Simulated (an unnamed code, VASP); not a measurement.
# Cu3Au (Cu3Au, disordered fcc): VASP beside the unnamed code

One calculation is typed for both programs; each brings its own data sets. How far apart do they land? The cell is invented: As first built, before any earlier steps moved the atoms or strained the cell (in the runner's words): 2x2x2 conventional cells of the Cu type (32 atoms: 24 Cu, 8 Au); Cu/Au share their sites, one random draw; start lattice by linear mixing of the end members' cells; atoms moved at random by 0.02 A. It may not be a known or stable phase. Of the first pair: The structure shown is the start of the unnamed-code relaxation below; VASP solves that cell, so the two are compared at the walk's first step.

Calculated with the unnamed code; plane waves, with VASP 6.6.1 beside it; PBE.

**1. The starting structure**

The cell holds 32 atoms: 24 Cu and 8 Au. Cell: a = 7.457 Å, b = 7.457 Å, c = 7.457 Å, α = 90.0°, β = 90.0°, γ = 90.0°. It derives from Cu (Cu type, space group 225), repeated 2×2×2. As first built, before any earlier steps moved the atoms or strained the cell (in the runner's words): 2x2x2 conventional cells of the Cu type (32 atoms: 24 Cu, 8 Au); Cu/Au share their sites, one random draw; start lattice by linear mixing of the end members' cells; atoms moved at random by 0.02 A.

**2. The unnamed code: relaxation, PBE**

The unnamed code runs on its default PAW (the set named soft_2) files.

The two programs are compared at the cell with which this relaxation starts, whose forces are those of its first step.

input.yaml reads:

```yaml
crystal:
  lattice:
    - [7.4575, 0.0, 0.0]
    - [0.0, 7.4575, 0.0]
    - [0.0, 0.0, 7.4575]
  atoms:
    - { symbol: Cu, position: [0.9966, 0.00073, 0.00042] }
    - { symbol: Cu, position: [0.9995, 0.24325, 0.24856] }
    - { symbol: Cu, position: [0.24987, 0.0003, 0.2459] }
    - { symbol: Cu, position: [0.24872, 0.24738, 0.99783] }
    - { symbol: Cu, position: [0.25285, 0.24783, 0.49991] }
    - { symbol: Cu, position: [0.00237, 0.49843, 0.9997] }
    - { symbol: Cu, position: [0.0003, 0.75017, 0.24671] }
    - { symbol: Cu, position: [0.2502, 0.50364, 0.24585] }
    - { symbol: Cu, position: [0.2523, 0.75032, 0.99828] }
    - { symbol: Cu, position: [0.00536, 0.50204, 0.49678] }
    - { symbol: Cu, position: [0.0002, 0.75155, 0.74949] }
    - { symbol: Cu, position: [0.25183, 0.49982, 0.75179] }
    - { symbol: Cu, position: [0.50386, 0.24819, 0.25054] }
    - { symbol: Cu, position: [0.74876, 0.00034, 0.24682] }
    - { symbol: Cu, position: [0.74845, 0.24947, 0.00241] }
    - { symbol: Cu, position: [0.50307, 0.99645, 0.49787] }
    - { symbol: Cu, position: [0.50173, 0.24466, 0.74876] }
    - { symbol: Cu, position: [0.74974, 0.00337, 0.75185] }
    - { symbol: Cu, position: [0.74912, 0.24901, 0.49933] }
    - { symbol: Cu, position: [0.50409, 0.49885, 0.99919] }
    - { symbol: Cu, position: [0.75095, 0.74968, 0.99947] }
    - { symbol: Cu, position: [0.49701, 0.74997, 0.74881] }
    - { symbol: Cu, position: [0.75313, 0.50175, 0.74994] }
    - { symbol: Cu, position: [0.75179, 0.74909, 0.50282] }
    - { symbol: Au, position: [0.99999, 0.00156, 0.49654] }
    - { symbol: Au, position: [0.00093, 0.24547, 0.74454] }
    - { symbol: Au, position: [0.24918, 0.99759, 0.75044] }
    - { symbol: Au, position: [0.25602, 0.74777, 0.49833] }
    - { symbol: Au, position: [0.50055, 0.00132, 0.99953] }
    - { symbol: Au, position: [0.49945, 0.75188, 0.25139] }
    - { symbol: Au, position: [0.74723, 0.49979, 0.25009] }
    - { symbol: Au, position: [0.49717, 0.5007, 0.4977] }
kpoints:
  mp_grid: { grid: [3, 3, 3] }
hamiltonian:
  xc: pbe
scf:
  occupations: { method: methfessel_paxton, width: 0.15 }
output:
  forces: true
  stress: true
relax:
  f_tol: 0.02
  max_steps: 45
  cell: { stress_tol: 0.1 }
```

The run is started by

```console
dft run input.yaml --threads 4 --pin off --max-ram 15360MiB --backend cpu --events-out ev --progress --plain --runs-dir out
```

Numbers of over 12 decimals in the logs are rounded to 6 here.

The program printed:

```text
The last accepted step is kept in <dir> (removed where the run ends without a failure and the disk answers)
Engine: dft, aarch64-unknown-linux-gnu
Pseudopotentials: kind: paw
Pseudopotential: Cu, paw, valence charge 19, recommended cutoff 420 eV (normal), Cu.paw
Pseudopotential: Au, paw, valence charge 19, recommended cutoff 420 eV (normal), Au.paw
Functional definition: PBE
  parameter kappa = 0.804
  parameter beta = 0.066725
  exchange = pbe_x(kappa = kappa, mu = beta*pi^2/3)
  correlation = pbe_c(beta = beta)
Crystal: 32 atoms, lattice volume = 414.744 Å³
Basis set: ecut = 420 eV, 8217 PW (Γ), exchange–correlation on 100×100×100 points (8 copies of the dense FFT grid, shifted against one another)
Bands: 365, of which v1, the nominal top of the filled ones, is band 304 counted from 1 (303 counted from 0)
Symmetry: 1 space group operations
Space group: P1 (ITA 1), of the structure as read, at distance tolerance 7.5e-5 Å
k-points: 14 of 27 (time reversal used)
Non-local potential: Cu, projectors of the file, l = 0: 3, l = 1: 2, l = 2: 3, l = 3: 1
Non-local potential: Au, projectors of the file, l = 0: 3, l = 1: 2, l = 2: 2, l = 3: 1
PAW form: soft (Blöchl's): semilocal exchange-correlation on the pseudo side does not see the compensation charge
PAW one-centre angular grid: Cu, 590 points (default); XC on 64 Gauss nodes
PAW one-centre angular grid: Au, 590 points (default); XC on 64 Gauss nodes
Initial density: superposition of atomic densities (neutral atoms: chi_scale 0, normalization atom), corrected by the library's trained network
Initial wavefunctions: pseudopotential atomic-orbital guess
Functional: x = pbe(κ = 0.804, μ = 0.219515), c = pbe(β = 0.066725)
SCF iter   1: F=—  HF=-264196.501298 eV  |F-HF|=—  |Δ(HF+E_count)|=         —  Δρ=3.23e-3  dr2=3.79e-2  ethr=1.77e-3  ⟨swp⟩=5.0  Hψ=16291  notcnv=0  defer=374
preconditioner: auto → Kerker (q_TF=auto, 2.908 Å⁻¹)  [metal: Δε(μ)=0.053 eV  Ē_g=10.315 eV  σ=0.150 eV  W_gap=0.28  n_scr=170 (ndim 8)  ℏωp=34.2 eV  f_vac=0.000  D(μ)=13.49/eV (n_scr^D=92)]
SCF iter   2: F=—  HF=-264196.500280 eV  |F-HF|=—  |Δ(HF+E_count)|=   1.02e-3  S|Δr|=    0.00e0  Δρ=1.09e-3  dr2=6.88e-3  ethr=6.24e-6  ⟨swp⟩=2.0  Hψ=7634  notcnv=0  defer=381
SCF iter   3: F=—  HF=-264196.500242 eV  |F-HF|=—  |Δ(HF+E_count)|=   3.72e-5  S|Δr|=    0.00e0  Δρ=6.97e-4  dr2=3.50e-3  ethr=1.13e-6  ⟨swp⟩=2.6  Hψ=8582  notcnv=0  defer=381
SCF iter   4: F=—  HF=-264196.499959 eV  |F-HF|=—  |Δ(HF+E_count)|=   2.83e-4  S|Δr|=    0.00e0  Δρ=1.53e-4  dr2=3.76e-4  ethr=5.75e-7  ⟨swp⟩=2.0  Hψ=5393  notcnv=0  defer=381
SCF iter   5: F=—  HF=-264196.499943 eV  |F-HF|=—  |Δ(HF+E_count)|=   1.60e-5  S|Δr|=    0.00e0  Δρ=1.17e-4  dr2=6.26e-5  ethr=6.18e-8  ⟨swp⟩=2.1  Hψ=6792  notcnv=0  defer=381
SCF iter   6: F=—  HF=-264196.498289 eV  |F-HF|=—  |Δ(HF+E_count)|=   1.65e-3  S|Δr|=    0.00e0  Δρ=5.74e-5  dr2=1.71e-5  ethr=1.03e-8  ⟨swp⟩=2.0  Hψ=8184  notcnv=0  defer=381
SCF iter   7: F=—  HF=-264196.498287 eV  |F-HF|=—  |Δ(HF+E_count)|=   1.24e-6  S|Δr|=    0.00e0  Δρ=1.87e-5  dr2=4.33e-6  ethr=2.82e-9  ⟨swp⟩=2.0  Hψ=6301  notcnv=0  defer=381
SCF iter   8: F=—  HF=-264196.498287 eV  |F-HF|=—  |Δ(HF+E_count)|=   3.25e-7  S|Δr|=    0.00e0  Δρ=6.72e-6  dr2=4.21e-7  ethr=7.11e-10  ⟨swp⟩=2.1  Hψ=6705  notcnv=0  defer=381
SCF iter   9: F=-264196.498287 eV  HF=-264196.498287 eV  |F-HF|=5.41e-8  |Δ(HF+E_count)|=   1.22e-8  S|Δr|=    0.00e0  Δρ=2.67e-6  dr2=5.55e-8  ethr=1.64e-11  ⟨swp⟩=3.9  Hψ=14128  notcnv=0
SCF 1 converged in 9 iterations: F = -264196.498287 eV  dr2 = 5.55e-8
  greatest PAW one-centre occupation: 1.000 electrons in one spin orbital (limit 2), on the Au atom at site 28 (counted from 0), in its partial waves of l = 0
relax step   1: F+E_penalty+E_count = -264196.49828695 eV  Δ(F+E_penalty+E_count) = +0.000e0 eV  max|allowed force component| = 2.407e0 eV/Å  Δτ_max = 0.0000 Å  P = +10.696 GPa  Ω = 414.744 Å³  (9 SCF iters, dr2 threshold 1.00e-7 eV, accepted)
[...]
relax step  16: F+E_penalty+E_count = -264198.66064740 eV  Δ(F+E_penalty+E_count) = -7.814e-4 eV  max|allowed force component| = 2.669e-3 eV/Å  Δτ_max = 0.0050 Å  P = +0.018 GPa  Ω = 437.342 Å³  energy of the carried Pulay correction = +1.051e-4 eV  (8 SCF iters, dr2 threshold 2.61e-8 eV, accepted)
[...]
relax step  17: F+E_penalty+E_count = -264198.65996905 eV  Δ(F+E_penalty+E_count) = +6.783e-4 eV  max|allowed force component| = 2.644e-3 eV/Å  Δτ_max = 0.0000 Å  P = +0.018 GPa  Ω = 437.342 Å³  stress off target by 3.49e-2 GPa  SCF on the basis re-selected at this cell (its energy is not comparable with the rows above)  (6 SCF iters)
basis re-selected at this cell: Δ(F+E_penalty+E_count) = +6.783e-4 eV, ΔP = -0.000 GPa vs the last step (what re-selecting the basis moved, of the pressure what is left beyond the Pulay correction that the steps carried, after the strain that the cell walked since its last selection, with what the two solves' SCF thresholds leave and, on support functions, any second-order correction that the steps lacked; it is no measure of the basis error at this ecutwfc). The dense FFT grid was sized anew with the basis: this SCF ran on 50×54×54 points, the steps before it on 54×54×54, so part of this shift can come from that change (see relax.cell in the input reference). [rest of the remark cut]
SCF converged after 6 iterations
Stability not checked: this state was not tested for a lower state beside it, because cold or Methfessel-Paxton smearing, or corrected tetrahedra, fill the levels in a way that the test cannot read (fill_not_monotonic; see scf.lower_state_search)
Free energy (F): -264198.659969 eV
Harris-Foulkes:  -264198.659969 eV  (|F-HF|=3.49e-10)
Internal energy: -264198.659638 eV  (E = F + TS)
E sigma→0 (E₀):  -264198.659886 eV
Entropy (-TS):   -0.000332 eV (-0.010 meV/atom)
Fermi energy:    17.171265 eV
--- Per-component energies (eV) ---
  E_band       = -10562.441268
  E_kinetic    = 12025.396294
  E_local      = -115327.901044  (includes V_loc(G=0)·N_el)
  E_nonlocal   = 10004.998476
  E_hartree    = 50768.226249
  E_xc         = -3963.282245
  E_vxc        = -4962.014810  (∫ρ·V_xc dr)
  E_paw        = -117616.672278  (= ΣΔE_a)
  E_vpaw       = -13839.382784  (= ΣTr[D̂ρ^β])
  E_aug_tail   = 0.017710  (compensation charges beyond the density's cutoff)
  E_ewald      = -100089.442800
  E_smearing   = -0.000332  (= −TS)
  E_closure    = 0.000000  (closes the sum)
  Σ components = -264198.659969   (vs F -264198.659969, Δ=0.00e0)
--- Forces (eV/Å), atoms counted from 1 ---
  atom   1  Cu    -0.00118513    -0.00010191    -0.00002160
  atom   2  Cu     0.00094146    -0.00014132     0.00097535
  atom   3  Cu    -0.00076389     0.00110871    -0.00000915
  atom   4  Cu     0.00011844     0.00047560     0.00068587
  atom   5  Cu    -0.00017437    -0.00023589    -0.00109509
  atom   6  Cu     0.00172565     0.00102651    -0.00052207
  atom   7  Cu    -0.00037402     0.00051307    -0.00108218
  atom   8  Cu     0.00010465    -0.00103205    -0.00057135
  atom   9  Cu    -0.00094049    -0.00033830     0.00084346
  atom  10  Cu    -0.00024000    -0.00109868     0.00075226
  atom  11  Cu    -0.00185795     0.00039068     0.00027730
  atom  12  Cu     0.00048622     0.00117305     0.00055111
  atom  13  Cu    -0.00096399    -0.00152313     0.00014644
  atom  14  Cu     0.00016855    -0.00216514     0.00195671
  atom  15  Cu     0.00053539     0.00050528    -0.00106768
  atom  16  Cu     0.00223860     0.00062436     0.00078867
  atom  17  Cu     0.00097032    -0.00081203    -0.00010643
  atom  18  Cu    -0.00054779     0.00094569    -0.00065388
  atom  19  Cu     0.00024768    -0.00216350     0.00095570
  atom  20  Cu    -0.00122923    -0.00101129    -0.00127162
  atom  21  Cu     0.00108408     0.00061865     0.00037105
  atom  22  Cu     0.00064780     0.00088338    -0.00018063
  atom  23  Cu     0.00062784     0.00039693    -0.00154419
  atom  24  Cu    -0.00139163     0.00257109    -0.00089340
  atom  25  Au    -0.00175907     0.00002410     0.00051372
  atom  26  Au     0.00071087    -0.00033308     0.00021383
  atom  27  Au     0.00163138     0.00091886     0.00245864
  atom  28  Au    -0.00137302    -0.00264412    -0.00170626
  atom  29  Au    -0.00120450    -0.00129331    -0.00069029
  atom  30  Au     0.00164058     0.00182882    -0.00002821
  atom  31  Au     0.00066108     0.00156532     0.00123788
  atom  32  Au    -0.00053589    -0.00067455    -0.00127924
  max |Σ_I F_I| component: 4.74e-6 eV/Å
--- Stress (GPa, compression-positive) ---
        0.034229       0.002946      -0.002572
        0.002946       0.007822      -0.002031
       -0.002572      -0.002031       0.013239
  P = ⅓ Tr σ = 0.0184 GPa (0.184 kbar)
--- Relaxed structure (15 steps of the walk, 13 accepted, 2 SCFs on fresh bases) ---
  F+E_penalty+E_count = -264198.65996905 eV   max|allowed force component| = 2.644e-3 eV/Å   (the final SCF, on the basis selected at the relaxed cell)
  cell:  # Å, volume = 437.3418 Å³
    - [7.395008, -0.032700, 0.00921543]
    - [-0.032700, 7.673706, -0.00573851]
    - [0.00921543, -0.00573851, 7.707015]
  atoms:
    - { symbol: Cu, position: [0.996661, -0.00173579, 0.0028162] }
    - { symbol: Cu, position: [1.009127, 0.247155, 0.238852] }
    - { symbol: Cu, position: [0.247477, 0.00704457, 0.241799] }
    - { symbol: Cu, position: [0.251557, 0.258667, 1.005011] }
    - { symbol: Cu, position: [0.247610, 0.247080, 0.488603] }
    - { symbol: Cu, position: [0.00921, 0.507113, 0.997800] }
    - { symbol: Cu, position: [0.00154311, 0.754660, 0.233799] }
    - { symbol: Cu, position: [0.243285, 0.492457, 0.242092] }
    - { symbol: Cu, position: [0.245781, 0.745320, 0.997403] }
    - { symbol: Cu, position: [-0.00418307, 0.491698, 0.502017] }
    - { symbol: Cu, position: [-0.00649554, 0.743129, 0.757577] }
    - { symbol: Cu, position: [0.253211, 0.501054, 0.763307] }
    - { symbol: Cu, position: [0.493888, 0.249559, 0.250591] }
    - { symbol: Cu, position: [0.752173, 0.00930857, 0.242205] }
    - { symbol: Cu, position: [0.753494, 0.255555, 0.00163279] }
    - { symbol: Cu, position: [0.507517, 1.004518, 0.496713] }
    - { symbol: Cu, position: [0.510048, 0.251892, 0.755244] }
    - { symbol: Cu, position: [0.750129, -0.00860463, 0.745851] }
    - { symbol: Cu, position: [0.745083, 0.243868, 0.496764] }
    - { symbol: Cu, position: [0.497516, 0.497234, 0.995787] }
    - { symbol: Cu, position: [0.759245, 0.749596, 0.992398] }
    - { symbol: Cu, position: [0.507809, 0.744785, 0.756530] }
    - { symbol: Cu, position: [0.749582, 0.507988, 0.761657] }
    - { symbol: Cu, position: [0.751088, 0.744038, 0.510548] }
    - { symbol: Au, position: [0.985618, 0.000393016, 0.484534] }
    - { symbol: Au, position: [-0.00768436, 0.261212, 0.754767] }
    - { symbol: Au, position: [0.252715, 1.000481, 0.749661] }
    - { symbol: Au, position: [0.238128, 0.737566, 0.499757] }
    - { symbol: Au, position: [0.511137, 0.00963646, 0.998942] }
    - { symbol: Au, position: [0.502779, 0.751706, 0.246015] }
    - { symbol: Au, position: [0.765530, 0.493230, 0.243944] }
    - { symbol: Au, position: [0.501742, 0.484767, 0.512975] }
```

Elapsed: 34 min, on 4 threads of Arm Neoverse V2, shared host; peak memory 4 GiB.

**3. VASP: single point, PBE, start cell, pair 1**

The same cell, functional, mesh and smearing now go to VASP, with its own data sets.

Lines of VASP's logs that name or quote its potential files are left out.

INCAR reads:

```
SYSTEM = Cu3Au
PREC = Accurate
ENCUT = 520
EDIFF = 1E-06
NELM = 120
ISMEAR = 1
SIGMA = 0.15
LREAL = Auto
ALGO = Normal
GGA = PE
NBANDS = 204
LASPH = .TRUE.
LORBIT = 11
LWAVE = .FALSE.
LCHARG = .FALSE.
ISIF = 2
GGA_COMPAT = .FALSE.
KPAR = 4
```

POSCAR reads:

```
Cu3Au
1.0
    7.4575000000      0.0000000000      0.0000000000
    0.0000000000      7.4575000000      0.0000000000
    0.0000000000      0.0000000000      7.4575000000
Cu Au
24 8
Direct
    0.9965940329      0.0007241033      0.0004156889
    0.9995038552      0.2432450553      0.2485551458
    0.2498692591      0.0002950050      0.2459001006
    0.2487160577      0.2473751257      0.9978276902
    0.2528461281      0.2478310426      0.4999128394
    0.0023734495      0.4984244050      0.9997049950
    0.0002950050      0.7501709688      0.2467046597
    0.2502044921      0.5036406302      0.2458464633
    0.2522963460      0.7503184713      0.9982836071
    0.0053637278      0.5020449212      0.4967750587
    0.0002011398      0.7515521287      0.7494870935
    0.2518270198      0.4998189742      0.7517934965
    0.5038551793      0.2481930942      0.2505397251
    0.7487629903      0.0003352330      0.2468253436
    0.7484545759      0.2494669796      0.0024136775
    0.5030640295      0.9964465303      0.4978746229
    0.5017365069      0.2446664432      0.7487629903
    0.7497418706      0.0033657392      0.7518471338
    0.7491250419      0.2490110627      0.4993362387
    0.5040965471      0.4988535032      0.9991954408
    0.7509487094      0.7496748240      0.9994636272
    0.4970164264      0.7499698290      0.7488166276
    0.7531344284      0.5017499162      0.7499430104
    0.7517934965      0.7490848139      0.5028226617
    0.9999865907      0.0015554811      0.4965336909
    0.0009252430      0.2454710023      0.7445390546
    0.2491853838      0.9975863225      0.7504391552
    0.2560241368      0.7477707006      0.4983305397
    0.5005564868      0.0013141133      0.9995306738
    0.4994435132      0.7518739524      0.2513845122
    0.7472343279      0.4997921555      0.2500838082
    0.4971639289      0.5007039893      0.4977003017
```

KPOINTS reads:

```
Automatic mesh
0
Gamma
3 3 3
0 0 0
```

Potentials, in the order of the species: Cu and Au (PBE family, release 64).

The run is started by

```console
mpirun -np 4 vasp_std
```

The program printed:

```text
[banner, memory and clock lines left out]
running    4 mpi-ranks, on    1 nodes
[...]
LDA part: xc-table for (Slater+PW92), standard interpolation
 POSCAR, INCAR and KPOINTS ok, starting setup
[...]
entering main loop
       N       E                     dE             d eps       ncg     rms          rms(c)
DAV:   1     0.474067467403E+04    0.47407E+04   -0.13900E+05  5720   0.284E+03
DAV:   2     0.101607699359E+04   -0.37246E+04   -0.35834E+04  5712   0.740E+02
DAV:   3     0.838247408214E+01   -0.10077E+04   -0.92985E+03  5712   0.331E+02
DAV:   4    -0.127740676189E+03   -0.13612E+03   -0.12072E+03  8632   0.141E+02
[...]
DAV:  18    -0.113101968060E+03    0.33760E-05   -0.48526E-05  7208   0.933E-02    0.471E-03
DAV:  19    -0.113101970325E+03   -0.22654E-05   -0.11372E-05  7096   0.245E-02    0.432E-03
DAV:  20    -0.113101970582E+03   -0.25659E-06   -0.20455E-06  3120   0.197E-02
   1 F= -.11310197E+03 E0= -.11309960E+03  d E =-.710385E-02
```

OUTCAR, selected parts (step 3):

```text
  Total       27.8985645     28.1713711     28.1023560     -3.4477315      0.1257812     -0.3893282
  in kB      107.7736655    108.8275321    108.5609230    -13.3187733      0.4858995     -1.5039958
  external PRESSURE =     108.3873735 kB  Pullay stress =       0.0000000 kB

 POSITION                                       TOTAL-FORCE (eV/Angst)
 -----------------------------------------------------------------------------------
      7.43210      0.00540      0.00310        -0.193661     -0.340696      0.508382
      7.45380      1.81400      1.85360         0.260291      0.432512     -0.362691
      1.86340      0.00220      1.83380        -0.334240      0.583900     -0.170811
      1.85480      1.84480      7.44130         0.014281      0.755130      0.651787
      1.88560      1.84820      3.72810         0.319250      0.342479     -0.700036
      0.01770      3.71700      7.45530         0.166629      0.199699     -0.034449
      0.00220      5.59440      1.83980        -0.020612     -0.005761     -0.497628
      1.86590      3.75590      1.83340        -0.647210     -0.862134     -0.666733
      1.88150      5.59550      7.44470        -0.684702     -0.683070      0.051234
      0.04000      3.74400      3.70470        -0.195523     -0.162235      0.034030
      0.00150      5.60470      5.58930        -0.575312     -0.681917      0.560078
      1.87800      3.72740      5.60650        -0.077746     -0.120012      0.596384
      3.75750      1.85090      1.86840        -0.512861     -0.266377     -0.014107
      5.58390      0.00250      1.84070         0.416021      0.211609      0.129196
[...]
-----------------------------------------------------------------------------------
    total drift:                               -0.003807     -0.001588      0.005376

  FREE ENERGIE OF THE ION-ELECTRON SYSTEM (eV)
  ---------------------------------------------------
  free  energy   TOTEN  =      -113.1019705819 eV

  energy  without entropy=     -113.0948667341  energy(sigma->0) =     -113.09960263

[... 3 further parts left out ...]
[key lines of the parts left out:]
E-fermi :   8.5164
```

The k-mesh is coarse for a metal.

The run ends at a pressure of 10.84 GPa, with forces up to 3.1 eV/Å.

**4. Differences**

Known differences besides the potentials themselves: the data sets hold 608 valence electrons in the unnamed code (on its default PAW (the set named soft_2) files) and 352 in VASP; the cutoff is 420 eV in the unnamed code and 520 eV in VASP (PREC = Accurate, projectors in real space). Total energies have different zeros and are not compared.

Forces on 7 of the 32 atoms, those with the largest forces and the largest differences (eV/Å; atoms numbered as in POSCAR):

| atom | unnamed code x, y, z | VASP x, y, z |
| --- | --- | --- |
| Cu8 | -0.654, -0.869, -0.674 | -0.647, -0.862, -0.667 |
| Au25 | -1.448, -0.675, -1.770 | -1.432, -0.672, -1.750 |
| Au26 | -0.985, 2.407, 1.297 | -0.976, 2.386, 1.286 |
| Au28 | -2.020, -0.168, 0.279 | -2.008, -0.163, 0.279 |
| Au30 | 0.433, 0.861, -1.456 | 0.433, 0.855, -1.447 |
| Au31 | 2.172, -0.822, -0.841 | 2.155, -0.814, -0.831 |
| Au32 | 0.467, -2.282, 2.031 | 0.467, -2.264, 2.013 |

The forces differ by 7.3 meV/Å r.m.s., which is 1.0 % of the r.m.s. force of 0.734 eV/Å (both taken over all components).

(Part 1 of 2 ends here.)

[Lines on the potential files, build, host, timing and source positions are cut from VASP's logs without a mark.]

[Logs are printed without paths, hosts, clocks, repeated set-up lines and the standing remarks that a program may print on its own settings, such as how far it seeks lower states.]

[Hosts, paths, dates, database ids (printed as entryN), source tags and the programs' standing remarks are cut or masked in the printed files.]

[VASP runs that did not converge can be left out without a line of their own.]
